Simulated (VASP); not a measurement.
A run of VASP 6.6.1:

The input INCAR:

```
SYSTEM = Rb3Al4Si4O16
PREC = Accurate
ENCUT = 520
EDIFF = 1E-6
ISMEAR = -1
SIGMA = 0.05
LREAL = Auto
LASPH = .True.
NELM = 60
ALGO = Normal
ISIF = 2
LWAVE = .False.
LCHARG = .True.
GGA = PE
LELF = .True.
LVHAR = .True.
NELECT = 152.0
NBANDS = 94
```

The input KPOINTS:

```
regular mesh
0
Gamma
  1 1 2
  0 0 0
```

File POSCAR:

```
Rb3Al4Si4O16
1.0
    8.9083960000      0.0000000000      0.0000000000
    0.0000000000      9.3433470000      0.0000000000
    0.0000000000      0.0000000000      5.3798840000
Rb Al Si O
3 4 4 16
Direct
   -0.0313636709      0.2710484797      0.5202900286
    1.0317570077      0.7112654598      1.0160070366
    0.5291300477      0.8803590405      0.9964527116
    0.8348640990      0.1125506738     -0.0254652331
    0.1528221242      0.8796954667      0.5048435989
    0.6546969847      0.5925927829      0.5194164038
    0.3267703860      0.3811803201     -0.0074722801
    0.6944572289      0.4221078378      0.0254466453
    0.2964843503      0.5501989812      0.4945831546
    0.7811844018      0.9321284974      0.4844342369
    0.2058844263      0.0455832369      0.0036060257
    0.8037361608      0.2902279023     -0.0543320265
    0.1872390944      0.6918933868      0.5336174535
    0.7157629724      0.7719396486      0.4700287218
    0.2667708081      0.1999176526      0.0319151863
    0.7551303287      0.4815833127      0.2986495620
    0.2403126219      0.4372201953      0.7168741928
    0.7348124174      0.0392043665      0.7103870641
    0.2602376455      0.9419108591      0.2203579111
    0.7175141294      0.5586648981      0.8225827917
    0.2632123673      0.4926821192      0.2277558401
    0.7347562906      1.0201483473      0.2304510655
    0.2623143381     -0.0348590286      0.7435476304
    0.0233712107      0.0730359260     -0.0103162076
    0.9660100427      0.9020964329      0.5093232493
    0.4674354396      0.5925713773      0.5349185968
    0.5279850604      0.3593680081      0.0338483135
```

Potentials or basis: VASP PAW PBE potentials, release 64 (Rb_sv, Al, Si, O).

Launch:

```sh
$ cat potpaw_PBE.64/Rb_sv/POTCAR potpaw_PBE.64/Al/POTCAR potpaw_PBE.64/Si/POTCAR potpaw_PBE.64/O/POTCAR > POTCAR
$ mpirun -np 1 vasp_std > vasp.out
```

Hardware: 1 thread of Intel(R) Xeon(R) Platinum 8175M CPU @ 2.50GHz (Skylake/Cascade Lake), with other jobs on the host.

**Question.** Estimate the wall time of this run.

**Answer.** It took 4.2 min on 1 thread of Intel(R) Xeon(R) Platinum 8175M CPU @ 2.50GHz (Skylake/Cascade Lake), with other jobs on the host, peak memory 0.46 GiB. Counts: scf iterations 16, k points 2.
